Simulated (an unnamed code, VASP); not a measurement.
**ZrO2: VASP beside the unnamed code**

Aim: how closely do two programs agree when they are given the same cell, functional and k mesh? The cell is taken from a series of runs on this material, whose earlier steps may have relaxed, scaled, displaced or heated it; both programs get it as it stands.

Program: the unnamed code. Level of theory: plane waves, with VASP 6.6.1 beside it; single point at LDA. Results are calculated unless marked as measured.

### Step 1. The structure

The structure is cubic, space group Fm-3m (No. 225). The conventional cell has a = 4.927 Å, b = 4.927 Å, c = 4.927 Å, α = 90.00°, β = 90.00°, γ = 90.00°. Nearest to Zr lie 8 O at 2.13 Å. Nearest to O lie 4 Zr at 2.13 Å. Farther neighbours and most contacts between anions are not listed.

### Step 2. The unnamed code: single point, LDA

The unnamed code runs on its default PAW (the set named soft_2) files.

A single point gives forces, pressure and levels at one fixed geometry, so differences don't come from the geometry; what else differs is listed under the comparison.

input.yaml

```yaml
crystal:
  lattice:
    - [0.0, 2.46363409, 2.46363409]
    - [2.46363409, 0.0, 2.46363409]
    - [2.46363409, 2.46363409, 0.0]
  atoms:
    - { symbol: Zr, position: [0.0, 0.0, 0.0] }
    - { symbol: O, position: [0.25, 0.25, 0.25] }
    - { symbol: O, position: [0.75, 0.75, 0.75] }
hamiltonian:
  xc: lda
  pseudopotentials: { kind: paw }
kpoints:
  mp_grid: { grid: [10, 10, 10] }
scf:
  occupations: { method: gaussian, width: 0.02 }
  n_extra_bands: 4
output:
  forces: true
  stress: true
  eigenvalues: true
```

On the command line:

```console
> dft run input.yaml --threads 2 --pin off --max-ram 4608MiB --backend cpu --events-out ev --progress --plain --runs-dir out
```

Numbers of over 12 decimals in the logs are rounded to 6 here.

What it wrote:

```text
scf.n_extra_bands = 4 over 12 filled bands (N_el = 24.0): the run solves 16 bands
Engine: dft, aarch64-unknown-linux-gnu
Pseudopotentials: kind: paw
Pseudopotential: Zr, paw, valence charge 12, recommended cutoff 420 eV (normal), Zr.paw
Pseudopotential: O, paw, valence charge 6, recommended cutoff 420 eV (normal), O.paw
Functional definition: SPW92
  exchange = slater_x
  correlation = pw_c
Crystal: 3 atoms, lattice volume = 29.906 Å³
Basis set: ecut = 420 eV, 561 PW (Γ)
Bands: 16, of which v1, the nominal top of the filled ones, is band 12 counted from 1 (11 counted from 0)
Symmetry: 48 space group operations
Space group: Fm-3m (ITA 225), of the structure as read, at distance tolerance 3.1e-5 Å
k-points: 47 of 1000
Non-local potential: Zr, projectors of the file, l = 0: 3, l = 1: 2, l = 2: 2, l = 3: 2
Non-local potential: O, projectors of the file, l = 0: 2, l = 1: 2, l = 2: 1
PAW form: soft (Blöchl's): semilocal exchange-correlation on the pseudo side does not see the compensation charge
PAW frozen core: Zr, regenerated for the run's functional, and the local potential with it (the file was generated under x = pbe(κ = 0.804, μ = 0.219515), c = pbe(β = 0.066725))
PAW frozen core: O, regenerated for the run's functional, and the local potential with it (the file was generated under x = pbe(κ = 0.804, μ = 0.219515), c = pbe(β = 0.066725))
PAW one-centre angular grid: Zr, 590 points (default); XC on 64 Gauss nodes
PAW one-centre angular grid: O, 110 points (default); XC on 64 Gauss nodes
Initial density: superposition of atomic densities (neutral atoms: chi_scale 0, normalization atom), corrected by the library's trained network
Initial wavefunctions: pseudopotential atomic-orbital guess
Functional: x = slater, c = lda
SCF iter   1: F=—  HF=-5193.469482 eV  |F-HF|=—  |Δ(HF+E_count)|=         —  Δρ=1.69e-2  dr2=7.15e-2  ethr=1.77e-3  ⟨swp⟩=6.0  Hψ=3749  notcnv=0
preconditioner: auto → none  [insulator: Δε(μ)=3.278 eV  Ē_g=17.769 eV  σ=0.020 eV  W_gap=1.00  n_scr=14 (ndim 8)  ℏωp=31.8 eV  f_vac=0.015  D(μ)=0.00/eV (n_scr^D=0)  ε∞_Penn≈4.2]
SCF iter   2: F=—  HF=-5193.459148 eV  |F-HF|=—  |Δ(HF+E_count)|=   1.03e-2  Δρ=1.14e-2  dr2=2.86e-2  ethr=2.98e-4  ⟨swp⟩=2.0  Hψ=1655  notcnv=0
SCF iter   3: F=—  HF=-5193.451028 eV  |F-HF|=—  |Δ(HF+E_count)|=   8.12e-3  Δρ=2.41e-3  dr2=6.51e-4  ethr=1.19e-4  ⟨swp⟩=2.0  Hψ=1238  notcnv=0
SCF iter   4: F=—  HF=-5193.450868 eV  |F-HF|=—  |Δ(HF+E_count)|=   1.60e-4  Δρ=3.51e-4  dr2=1.38e-5  ethr=2.71e-6  ⟨swp⟩=2.3  Hψ=1298  notcnv=0
SCF iter   5: F=—  HF=-5193.450867 eV  |F-HF|=—  |Δ(HF+E_count)|=   1.76e-6  Δρ=2.34e-5  dr2=1.14e-7  ethr=5.77e-8  ⟨swp⟩=2.6  Hψ=1102  notcnv=0
SCF iter   6: F=-5193.450867 eV  HF=-5193.450867 eV  |F-HF|=6.56e-9  |Δ(HF+E_count)|=   1.88e-8  Δρ=6.67e-6  dr2=8.75e-9  ethr=4.17e-10  ⟨swp⟩=4.7  Hψ=2864  notcnv=0
SCF 1 converged in 6 iterations: F = -5193.450867 eV  dr2 = 8.75e-9
  greatest PAW one-centre occupation: 0.997 electrons in one spin orbital (limit 2), on the Zr atom at site 0 (counted from 0), in its partial waves of l = 0
SCF converged after 6 iterations
Free energy (F): -5193.450867 eV
Harris-Foulkes:  -5193.450867 eV  (|F-HF|=6.56e-9)
Internal energy: -5193.450867 eV  (E = F + TS)
E sigma→0 (E₀):  -5193.450867 eV
Fermi energy:    15.195541 eV
--- Per-component energies (eV) ---
  E_band       = -28.526408
  E_kinetic    = 694.665159
  E_local      = -1068.167243  (includes V_loc(G=0)·N_el)
  E_nonlocal   = 179.585593
  E_hartree    = 352.663821
  E_xc         = -310.492578
  E_vxc        = -383.612103  (∫ρ·V_xc dr)
  E_paw        = -3143.056461  (= ΣΔE_a)
  E_vpaw       = -156.331050  (= ΣTr[D̂ρ^β])
  E_aug_tail   = 0.005134  (compensation charges beyond the density's cutoff)
  E_ewald      = -1899.218536
  E_core_change = 0.564244  (= ΣΔE_core)
  E_smearing   = -0.000000  (= −TS)
  E_closure    = 0.000000  (closes the sum)
  Σ components = -5193.450867   (vs F -5193.450867, Δ=0.00e0)
--- Forces (eV/Å), atoms counted from 1 ---
  atom   1  Zr    -0.00000000     0.00000000    -0.00000000
  atom   2  O      0.00000000    -0.00000000     0.00000000
  atom   3  O     -0.00000000     0.00000000     0.00000000
  max |Σ_I F_I| component: 6.94e-18 eV/Å
--- Stress (GPa, compression-positive) ---
       18.320174       0.000000      -0.000000
       -0.000000      18.320174       0.000000
        0.000000      -0.000000      18.320174
  P = ⅓ Tr σ = 18.3202 GPa (183.202 kbar)
--- Band table (eV; the first three rows and the last of 47) ---
  k-point 0: bands = [... 8 lower, 7.5719, 12.8704, 12.8704, 12.8704, 16.9456, 16.9456, 20.5560, 24.0658]
  k-point 1: bands = [... 8 lower, 7.9094, 12.6173, 12.6460, 12.6460, 17.1921, 17.1921, 20.8798, 23.6040]
  k-point 2: bands = [... 8 lower, 8.7576, 12.0483, 12.2021, 12.2021, 17.6508, 17.6508, 21.1063, 23.1951]
  k-point 46: bands = [... 8 lower, 10.6434, 11.1497, 11.9151, 13.2363, 18.0982, 18.5083, 20.4750, 20.8464]
```

It took 1.3 s on 2 threads of Arm Neoverse N1, shared host; peak memory 0.27 GiB.

The run ends at a pressure of 18.32 GPa.

### Step 3. VASP: single point, LDA

The same cell, functional (in two slightly different forms), mesh and smearing now go to VASP, with its own data sets and cutoff.

Lines of VASP's logs that name or quote its potential files are left out.

INCAR

```
SYSTEM = ZrO2
PREC = Accurate
ENCUT = 520
EDIFF = 1E-06
NELM = 100
ISMEAR = 0
SIGMA = 0.02
LREAL = .FALSE.
ALGO = Normal
GGA = PW92
NBANDS = 18
LASPH = .TRUE.
LORBIT = 11
LWAVE = .FALSE.
LCHARG = .FALSE.
KPAR = 2
ISIF = 2
```

POSCAR

```
ZrO2
1.0
    0.0000000000      2.4636340900      2.4636340900
    2.4636340900      0.0000000000      2.4636340900
    2.4636340900      2.4636340900      0.0000000000
Zr O
1 2
Direct
    0.0000000000      0.0000000000      0.0000000000
    0.2500000000      0.2500000000      0.2500000000
    0.7500000000      0.7500000000      0.7500000000
```

KPOINTS

```
Automatic mesh
0
Gamma
10 10 10
0 0 0
```

The projector-augmented-wave data sets are Zr_sv and O (LDA family, release 64).

On the command line:

```console
> mpirun -np 2 vasp_std
```

What it wrote:

```text
[banner, memory and clock lines left out]
running    2 mpi-ranks, on    1 nodes
 distrk:  each k-point on    1 cores,    2 groups
 distr:  one band on    1 cores,    1 groups

 POSCAR found type information on POSCAR ZrO
 POSCAR found :  2 types and       3 ions
|                                                                             |
|               ----> ADVICE to this user running VASP <----                  |
|                                                                             |
|     You enforced a specific xc type in the INCAR file but a different       |
|     [... a line on the potential file left out ...]
|     I HOPE YOU KNOW WHAT YOU ARE DOING!                                     |
|                                                                             |

 LDA part: xc-table for (Slater(with rela. corr.)+PW92), standard interpolation
 POSCAR, INCAR and KPOINTS ok, starting setup
 FFT: planning ... GRIDC
 FFT: planning ... GRID_SOFT
 FFT: planning ... GRID
 WAVECAR not read
 entering main loop
       N       E                     dE             d eps       ncg     rms          rms(c)
DAV:   1     0.180990634342E+03    0.18099E+03   -0.14605E+04  1692   0.138E+03
DAV:   2    -0.287365825223E+02   -0.20973E+03   -0.20424E+03  2112   0.363E+02
DAV:   3    -0.370490098164E+02   -0.83124E+01   -0.82833E+01  2220   0.691E+01
DAV:   4    -0.373090667890E+02   -0.26006E+00   -0.25989E+00  2296   0.100E+01
DAV:   5    -0.373154513035E+02   -0.63845E-02   -0.63843E-02  2178   0.127E+00    0.302E+01
DAV:   6    -0.313746058169E+02    0.59408E+01   -0.23579E+01  1746   0.418E+01    0.113E+01
DAV:   7    -0.313212696892E+02    0.53336E-01   -0.12315E+00  2248   0.803E+00    0.874E+00
DAV:   8    -0.312754739293E+02    0.45796E-01   -0.22743E-01  1778   0.445E+00    0.160E+00
DAV:   9    -0.312680345022E+02    0.74394E-02   -0.42455E-02  1884   0.148E+00    0.486E-01
DAV:  10    -0.312680331419E+02    0.13603E-05   -0.44821E-03  1776   0.692E-01    0.285E-01
DAV:  11    -0.312679369088E+02    0.96233E-04   -0.78950E-04  1728   0.287E-01    0.492E-02
DAV:  12    -0.312679246912E+02    0.12218E-04   -0.61643E-05  2046   0.704E-02    0.138E-02
DAV:  13    -0.312679245181E+02    0.17312E-06   -0.22099E-06  1632   0.139E-02
   1 F= -.31267925E+02 E0= -.31267925E+02  d E =-.125030E-48
```

Hardware: 2 MPI ranks of Intel Xeon 6975P-C (Granite Rapids), shared host.

Parts of OUTCAR (step 3):

```text
ion  position               nearest neighbor table
   1  0.000  0.000  0.000-   3 2.13   3 2.13   3 2.13   2 2.13   3 2.13   2 2.13   2 2.13   2 2.13

  LATTYP: Found a face centered cubic cell.
 ALAT       =     4.9272681800

 Subroutine GETGRP returns: Found 48 space group operations
 (whereof 48 operations were pure point group operations)

The static configuration has the point symmetry O_h .

 Found     47 irreducible k-points:

   k-points           NKPTS =     47   k-points in BZ     NKDIM =     47   number of bands    NBANDS=     18

   dimension x,y,z NGX =    28 NGY =   28 NGZ =   28
   dimension x,y,z NGXF=    56 NGYF=   56 NGZF=   56

   ENCUT  =  520.0 eV  38.22 Ry    6.18 a.u.   6.48  6.48  6.48*2*pi/ulx,y,z

   NELECT =      24.0000    total number of electrons

 k-points in reciprocal lattice and weights: Automatic mesh
   0.00000000  0.00000000  0.00000000       0.001
   0.10000000  0.00000000  0.00000000       0.008
   0.20000000  0.00000000  0.00000000       0.008
   0.30000000  0.00000000  0.00000000       0.008
   0.40000000  0.00000000  0.00000000       0.008
   0.50000000  0.00000000  0.00000000       0.004
   0.10000000  0.10000000  0.00000000       0.006
   0.20000000  0.10000000  0.00000000       0.024
   0.30000000  0.10000000  0.00000000       0.024
[...]
-0.30000000  0.40000000  0.20000000       0.024
  -0.30000000  0.50000000  0.20000000       0.012

 average (electrostatic) potential at core
       1 -73.9656       2 -66.5887       3 -66.5887

 E-fermi :   8.3005

 k-point     1 :       0.0000    0.0000    0.0000
  band No.  band energies     occupation
    ...
      8       2.2191      2.00000
      9       2.2191      2.00000
     10       7.5203      2.00000
     11       7.5203      2.00000
     12       7.5203      2.00000
     13      11.5796      0.00000
     14      11.5796      0.00000
     15      15.2258      0.00000
     16      18.7160      0.00000
     17      18.7160      0.00000
    ...

 k-point     2 :       0.1000    0.0000    0.0000
  band No.  band energies     occupation
    ...
      8       2.3310      2.00000
      9       2.5570      2.00000
     10       7.2707      2.00000
     11       7.2972      2.00000
     12       7.2972      2.00000
     13      11.8281      0.00000
     14      11.8281      0.00000
     15      15.5473      0.00000
     16      18.2532      0.00000
     17      18.5238      0.00000
    ...

 k-point     3 :       0.2000    0.0000    0.0000
  band No.  band energies     occupation
    ...
      8       2.6248      2.00000
      9       3.4067      2.00000
     10       6.7046      2.00000
     11       6.8524      2.00000
     12       6.8524      2.00000
     13      12.2904      0.00000
     14      12.2904      0.00000
     15      15.7605      0.00000
     16      17.8526      0.00000
     17      18.1045      0.00000
    ...

  Total        3.5592652      3.5592652      3.5592652      0.0000000      0.0000000     -0.0000000
  in kB      190.6831526    190.6831526    190.6831526      0.0000000      0.0000000     -0.0000000
  external PRESSURE =     190.6831526 kB  Pullay stress =       0.0000000 kB

  energy-cutoff  :      520.00
  volume of cell :       29.91
      direct lattice vectors                 reciprocal lattice vectors
     0.000000000  2.463634090  2.463634090    -0.202952217  0.202952217  0.202952217
     2.463634090  0.000000000  2.463634090     0.202952217 -0.202952217  0.202952217
     2.463634090  2.463634090  0.000000000     0.202952217  0.202952217 -0.202952217

 POSITION                                       TOTAL-FORCE (eV/Angst)
 -----------------------------------------------------------------------------------
      0.00000      0.00000      0.00000         0.000000     -0.000000      0.000000
      1.23182      1.23182      1.23182         0.000000      0.000000      0.000000
      3.69545      3.69545      3.69545        -0.000000     -0.000000     -0.000000
 -----------------------------------------------------------------------------------
    total drift:                                0.000000      0.000000      0.000000

  FREE ENERGIE OF THE ION-ELECTRON SYSTEM (eV)
  ---------------------------------------------------
  free  energy   TOTEN  =       -31.2679245181 eV

  energy  without entropy=      -31.2679245181  energy(sigma->0) =      -31.26792452

 total charge
# of ion       s       p       d       tot
------------------------------------------
    1        2.192   6.086   1.466   9.744
    2        1.559   3.578   0.000   5.137
    3        1.559   3.578   0.000   5.137
--------------------------------------------------
tot          5.310  13.241   1.466  20.017

[... 3 further parts left out ...]
```

The run ends at a pressure of 19.07 GPa.

### Step 4. Comparison

Known differences besides the potentials themselves: the cutoff is 420 eV in the unnamed code and 520 eV in VASP; VASP's log shows a relativistic correction to its local exchange, the unnamed code's none. Total energies have different zeros and are not compared.

Compared:

| quantity | unnamed code | VASP | difference |
| --- | --- | --- | --- |
| pressure (GPa) | 18.32 | 19.07 | -0.75 |
| pressure without the unnamed code's Pulay correction (GPa) | 17.26 | 19.07 | -1.81 |
| gap on the k mesh (eV) | 3.500 | 3.481 | +0.019 |

A gap on the mesh is an upper bound, since the band edges may lie between its points. The unnamed code's pressure holds a Pulay correction of 1.06 GPa; VASP's holds none.

### Step 5. Other set-ups

Further runs change the set-up of one program: the unnamed code's method, potentials or start, or VASP's data sets, cutoff or form of LDA. The table gives the unnamed code less VASP for each quantity, since a change that brings one quantity closer may part another.

| run | pressure (GPa) | gap on the k mesh (eV) | pressure without the unnamed code's Pulay correction (GPa) |
| --- | --- | --- | --- |
| as above | -0.75 | 0.019 | -1.8 |
| VASP with GGA = CA, the Perdew-Zunger form of LDA | -1.1 | 0.021 | -2.1 |
| VASP with the data sets Zr_sv_GW and O_GW, a cutoff of 670 eV and GGA = CA, the Perdew-Zunger form of LDA | -0.19 | 0.012 | -1.3 |
| VASP with the data sets Zr_sv and O_h, a cutoff of 1230 eV and GGA = CA, the Perdew-Zunger form of LDA | -0.80 | 0.015 | -1.9 |

### Step 6. What came out

- difference in gap on the k mesh (single point, LDA): 0.019 eV
- difference in pressure (single point, LDA): -0.75 GPa

What this shows: The difference in pressure is -0.75 GPa (single point, LDA), within the 1 GPa picked in this series as the mark of a large difference. Single point, LDA, VASP with GGA = CA, the Perdew-Zunger form of LDA: the difference in pressure goes from -0.75 to -1.1 GPa. Single point, LDA, VASP with the data sets Zr_sv_GW and O_GW, a cutoff of 670 eV and GGA = CA, the Perdew-Zunger form of LDA: the difference in pressure goes from -0.75 to -0.19 GPa; the difference in gap on the k mesh goes from 0.019 to 0.012 eV; the difference in pressure without the unnamed code's Pulay correction goes from -1.8 to -1.3 GPa. How closely two codes agree says nothing of how well the functional describes the real material.

[Lines on the potential files, build, host, timing and source positions are cut from VASP's logs without a mark.]

[Logs are printed without paths, hosts, clocks, repeated set-up lines and the standing remarks that a program may print on its own settings, such as how far it seeks lower states.]

[Hosts, paths, dates, database ids (printed as entryN), source tags and the programs' standing remarks are cut or masked in the printed files.]
